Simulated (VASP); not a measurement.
# PdPt (R-3m) in VASP: a series of runs, part 2 of 2

VASP 6.6.1.

## Step 3: Single point, PBEsol

This run uses another cell than the first one, of 14.22 Å³/atom, 1.031 times its volume.

Input file INCAR:

```
SYSTEM = PdPt
ALGO     = Normal         ! electronic algorithm
EDIFF    = 1E-7           ! SCF threshold, eV
ENCUT    = 520            ! plane-wave cutoff, eV
GGA      = PS             ! functional
ISIF     = 2              ! what is computed and relaxed
ISMEAR   = -1             ! smearing method
LASPH    = .TRUE.         ! aspherical terms in the spheres
LCHARG   = .FALSE.        ! write CHGCAR
LREAL    = .FALSE.        ! projectors in reciprocal space
LWAVE    = .FALSE.        ! write WAVECAR
NBANDS   = 17             ! bands
NELM     = 100            ! most SCF steps
PREC     = Accurate       ! precision mode
SIGMA    = 0.05           ! smearing width, eV
```

Input file KPOINTS:

```
k-points
0
G
  13 13 13
  0 0 0
```

Input file POSCAR:

```
PdPt
1.0
    1.3585897778      0.7843821739      4.4485590826
   -1.3585897778      0.7843821739      4.4485590826
    0.0000000000     -1.5687643479      4.4485590826
Pd Pt
1 1
Direct
    0.0000000000      0.0000000000      0.0000000000
    0.5000000000      0.5000000000      0.5000000000
```

Potentials or basis: VASP PAW PBE potentials, release 64 (Pd, Pt).

Launch:

```console
$ cat potpaw_PBE.64/Pd/POTCAR potpaw_PBE.64/Pt/POTCAR > POTCAR
$ mpirun -np 1 vasp_std > vasp.out
```

OUTCAR:

```text
SYSTEM = PdPt
   EDIFF = 1E-7
   ENCUT = 520
   GGA = PS
   ISIF = 2
   ISMEAR = -1
   LASPH = .TRUE.
   LREAL = .FALSE.
   NELM = 100
   PREC = Accurate

 ion  position               nearest neighbor table
   1  0.000  0.000  0.000-   2 2.72   2 2.72   2 2.72   2 2.72   2 2.72   2 2.72
   2  0.500  0.500  0.500-   1 2.72   1 2.72   1 2.72   1 2.72   1 2.72   1 2.72

  LATTYP: Found a trigonal (rhomboedric) cell.
 ALAT       =     4.7170647113
 COS(alpha) =     0.8340936486

  Lattice vectors:

 A1 = (   1.3585897778,   0.7843821739,   4.4485590826)
 A2 = (  -1.3585897778,   0.7843821739,   4.4485590826)
 A3 = (   0.0000000000,  -1.5687643479,   4.4485590826)

Analysis of symmetry for initial positions (statically):
=====================================================================
 Subroutine PRICEL returns:
 Original cell was already a primitive cell.

 Routine SETGRP: Setting up the symmetry group for a
 trigonal (rhombohedral) supercell.

 Subroutine GETGRP returns: Found 12 space group operations
 (whereof 12 operations were pure point group operations)
 out of a pool of 12 trial point group operations.
[... 156 lines left out ...]
  ext. energy  EPLUGINS =         0.00000000
  ---------------------------------------------------
  free energy    TOTEN  =       -12.98282349 eV

  energy without entropy =      -12.95396971  energy(sigma->0) =      -12.96839660

 E-fermi :  11.2408     XC(G=0): -13.8005

 val. band max:       11.2378420625   @ k =   0.4615   0.2308   0.0000
 cond. band min:      11.2425626727   @ k =  -0.3077   0.4615   0.0769
 fundamental gap:      0.0047206101
 Fermi energy:        11.2408269512

 k-point     1 :       0.0000    0.0000    0.0000
  band No.  band energies     occupation
      1       1.6857      2.00000
      2       4.6230      2.00000
      3       7.3447      2.00000
      4       7.3447      2.00000
      5       7.6996      2.00000
      6       7.9020      2.00000
[... 457 lines left out ...]
      4       6.7561      2.00000
      5       7.2702      2.00000
      6       7.4169      2.00000
[... 9 lines left out ...]
     16      25.5127      0.00000
     17      25.7949      0.00000

 [... further k-points ...]
[... 5 lines left out ...]
  --------------------------------------------------------------------------------------
  -------------------------------------------------------------------------------------
  Total        1.7040949      1.7040949      1.6987382     -0.0000000     -0.0000000      0.0000000
  in kB       95.9881652     95.9881652     95.6864343     -0.0000000     -0.0000000      0.0000000
  external PRESSURE =      95.8875882 kB  Pullay stress =       0.0000000 kB

 VOLUME and BASIS-vectors are now :
 -----------------------------------------------------------------------------
  energy-cutoff  :      520.00
  volume of cell :       28.44
      direct lattice vectors                 reciprocal lattice vectors
     1.358589778  0.784382174  4.448559083     0.368028678  0.212481456  0.074930630
    -1.358589778  0.784382174  4.448559083    -0.368028678  0.212481456  0.074930630
     0.000000000 -1.568764348  4.448559083     0.000000000 -0.424962913  0.074930630

 POSITION                                       TOTAL-FORCE (eV/Angst)
 -----------------------------------------------------------------------------------
      0.00000      0.00000      0.00000         0.000000      0.000000     -0.000000
      0.00000     -0.00000      6.67284         0.000000     -0.000000      0.000000
 -----------------------------------------------------------------------------------
    total drift:                                0.000000     -0.000000      0.000000

  FREE ENERGIE OF THE ION-ELECTRON SYSTEM (eV)
  ---------------------------------------------------
  free  energy   TOTEN  =       -12.9828234918 eV

  energy  without entropy=      -12.9539697139  energy(sigma->0) =      -12.96839660
```

It took 2.5 min on 1 thread of Intel Xeon Platinum 8488C (Sapphire Rapids), shared host; peak memory 0.29 GiB.

Results:

```
Free energy            : -12.9828 eV
Pressure               : 9.6 GPa
Band gap on the k mesh : zero (band 10 reaches 11.65 eV, above the bottom of band 11 at 10.04 eV)
```

Caveat: the PAW data sets were made with another functional, which shifts forces and pressure a little; spin-orbit coupling is left out, which moves the levels of the heavy elements.

## Step 4: Single point, PBEsol

This run uses another cell than the first one, of 14.75 Å³/atom, 1.070 times its volume.

Input file INCAR:

```
ALGO = Normal
EDIFF = 1E-6
ENCUT = 520
GGA = PS
ISIF = 2
ISMEAR = -1
LASPH = T
LCHARG = T
LELF = T
LREAL = F
LVHAR = T
LWAVE = F
NBANDS = 17
NELM = 80
PREC = Accurate
SIGMA = 0.05
```

Input file KPOINTS:

```
k-points
0
Gamma
  13 13 13
```

Input file POSCAR:

```
PdPt
1.0
    1.3746150805      0.7936343868      4.5077656710
   -1.3746150805      0.7936343868      4.5077656710
    0.0000000000     -1.5872687736      4.5077656710
Pd Pt
1 1
Direct
    0.0000000000      0.0000000000      0.0000000000
    0.5000000000      0.5000000000      0.5000000000
```

Potentials or basis: VASP PAW PBE potentials, release 64 (Pd, Pt).

Launch:

```console
$ cat potpaw_PBE.64/Pd/POTCAR potpaw_PBE.64/Pt/POTCAR > POTCAR
$ mpirun -np 1 vasp_std > vasp.out
```

OUTCAR:

```text
EDIFF = 1E-6
   ENCUT = 520
   GGA = PS
   ISIF = 2
   ISMEAR = -1
   LASPH = T
   LREAL = F
   NELM = 80
   PREC = Accurate

 ion  position               nearest neighbor table
   1  0.000  0.000  0.000-   2 2.76   2 2.76   2 2.76   2 2.76   2 2.76   2 2.76
   2  0.500  0.500  0.500-   1 2.76   1 2.76   1 2.76   1 2.76   1 2.76   1 2.76

  LATTYP: Found a trigonal (rhomboedric) cell.
 ALAT       =     4.7790557126
 COS(alpha) =     0.8345342862

  Lattice vectors:
[... 190 lines left out ...]
      4       6.8820      2.00000
      5       7.2079      2.00000
      6       7.4165      2.00000
[... 457 lines left out ...]
      4       6.3250      2.00000
      5       6.8187      2.00000
      6       6.9546      2.00000
[... 9 lines left out ...]
     16      24.4708      0.00000
     17      24.8069      0.00000

 [... further k-points ...]
[... 5 lines left out ...]
  --------------------------------------------------------------------------------------
  -------------------------------------------------------------------------------------
  Total       -0.0742879     -0.0742879     -0.0778547      0.0000000      0.0000000      0.0000000
  in kB       -4.0337992     -4.0337992     -4.2274775      0.0000000      0.0000000      0.0000000
  external PRESSURE =      -4.0983586 kB  Pullay stress =       0.0000000 kB

 VOLUME and BASIS-vectors are now :
 -----------------------------------------------------------------------------
  energy-cutoff  :      520.00
  volume of cell :       29.51
      direct lattice vectors                 reciprocal lattice vectors
     1.374615080  0.793634387  4.507765671     0.363738189  0.210004341  0.073946464
    -1.374615080  0.793634387  4.507765671    -0.363738189  0.210004341  0.073946464
     0.000000000 -1.587268774  4.507765671     0.000000000 -0.420008683  0.073946464

 POSITION                                       TOTAL-FORCE (eV/Angst)
 -----------------------------------------------------------------------------------
      0.00000      0.00000      0.00000        -0.000000      0.000000     -0.000000
      0.00000      0.00000      6.76165         0.000000     -0.000000      0.000000
 -----------------------------------------------------------------------------------
    total drift:                                0.000000     -0.000000      0.000000

  FREE ENERGIE OF THE ION-ELECTRON SYSTEM (eV)
  ---------------------------------------------------
  free  energy   TOTEN  =       -13.0129769654 eV

  energy  without entropy=      -12.9823976640  energy(sigma->0) =      -12.99768731
```

stdout:

```text
POSCAR found type information on POSCAR PdPt
 POSCAR found :  2 types and       2 ions
 scaLAPACK will be used
 -----------------------------------------------------------------------------
|                                                                             |
|                                                                             |
|     You enforced a specific xc type in the INCAR file but a different       |
|     I HOPE YOU KNOW WHAT YOU ARE DOING!                                     |
|                                                                             |
 -----------------------------------------------------------------------------

 LDA part: xc-table for (Slater+PW92), standard interpolation
 POSCAR, INCAR and KPOINTS ok, starting setup
 FFT: planning ... GRIDC
 FFT: planning ... GRID_SOFT
 FFT: planning ... GRID
 WAVECAR not read
 entering main loop
```

Wall time 1.8 min (1 thread of Intel Xeon Platinum 8488C (Sapphire Rapids), shared host); peak memory 0.3 GiB.

What came out:

| Property | Result |
| --- | --- |
| Free energy | -13.0130 eV |
| Pressure | -0.4 GPa |
| Band gap on the k mesh | zero (band 10 reaches 10.96 eV, above the bottom of band 11 at 9.43 eV) |

Caveat: the PAW data sets were made with another functional, which shifts forces and pressure a little; spin-orbit coupling is left out, which moves the levels of the heavy elements.

## Step 5: Overview

```tsv
cell	gap on the mesh (eV)	pressure (GPa)
a = 4.666 Å, angles 33.5°, 2 atoms	none	19.6
a = 4.717 Å, angles 33.5°, 2 atoms	none	9.6
a = 4.779 Å, angles 33.4°, 2 atoms	none	-0.4
```

Alike in all rows: task single point; level PBEsol; potentials or basis VASP PAW PBE potentials, release 64 (Pd, Pt); no spin polarisation; k mesh 13 × 13 × 13; cutoff (eV) 520; smearing fermi-dirac 0.05 eV.

Caveats: the PAW data sets were made with another functional, which shifts forces and pressure a little; spin-orbit coupling is left out, which moves the levels of the heavy elements.

Total energies depend on the potentials used, so only differences within one code and one set of settings carry meaning.
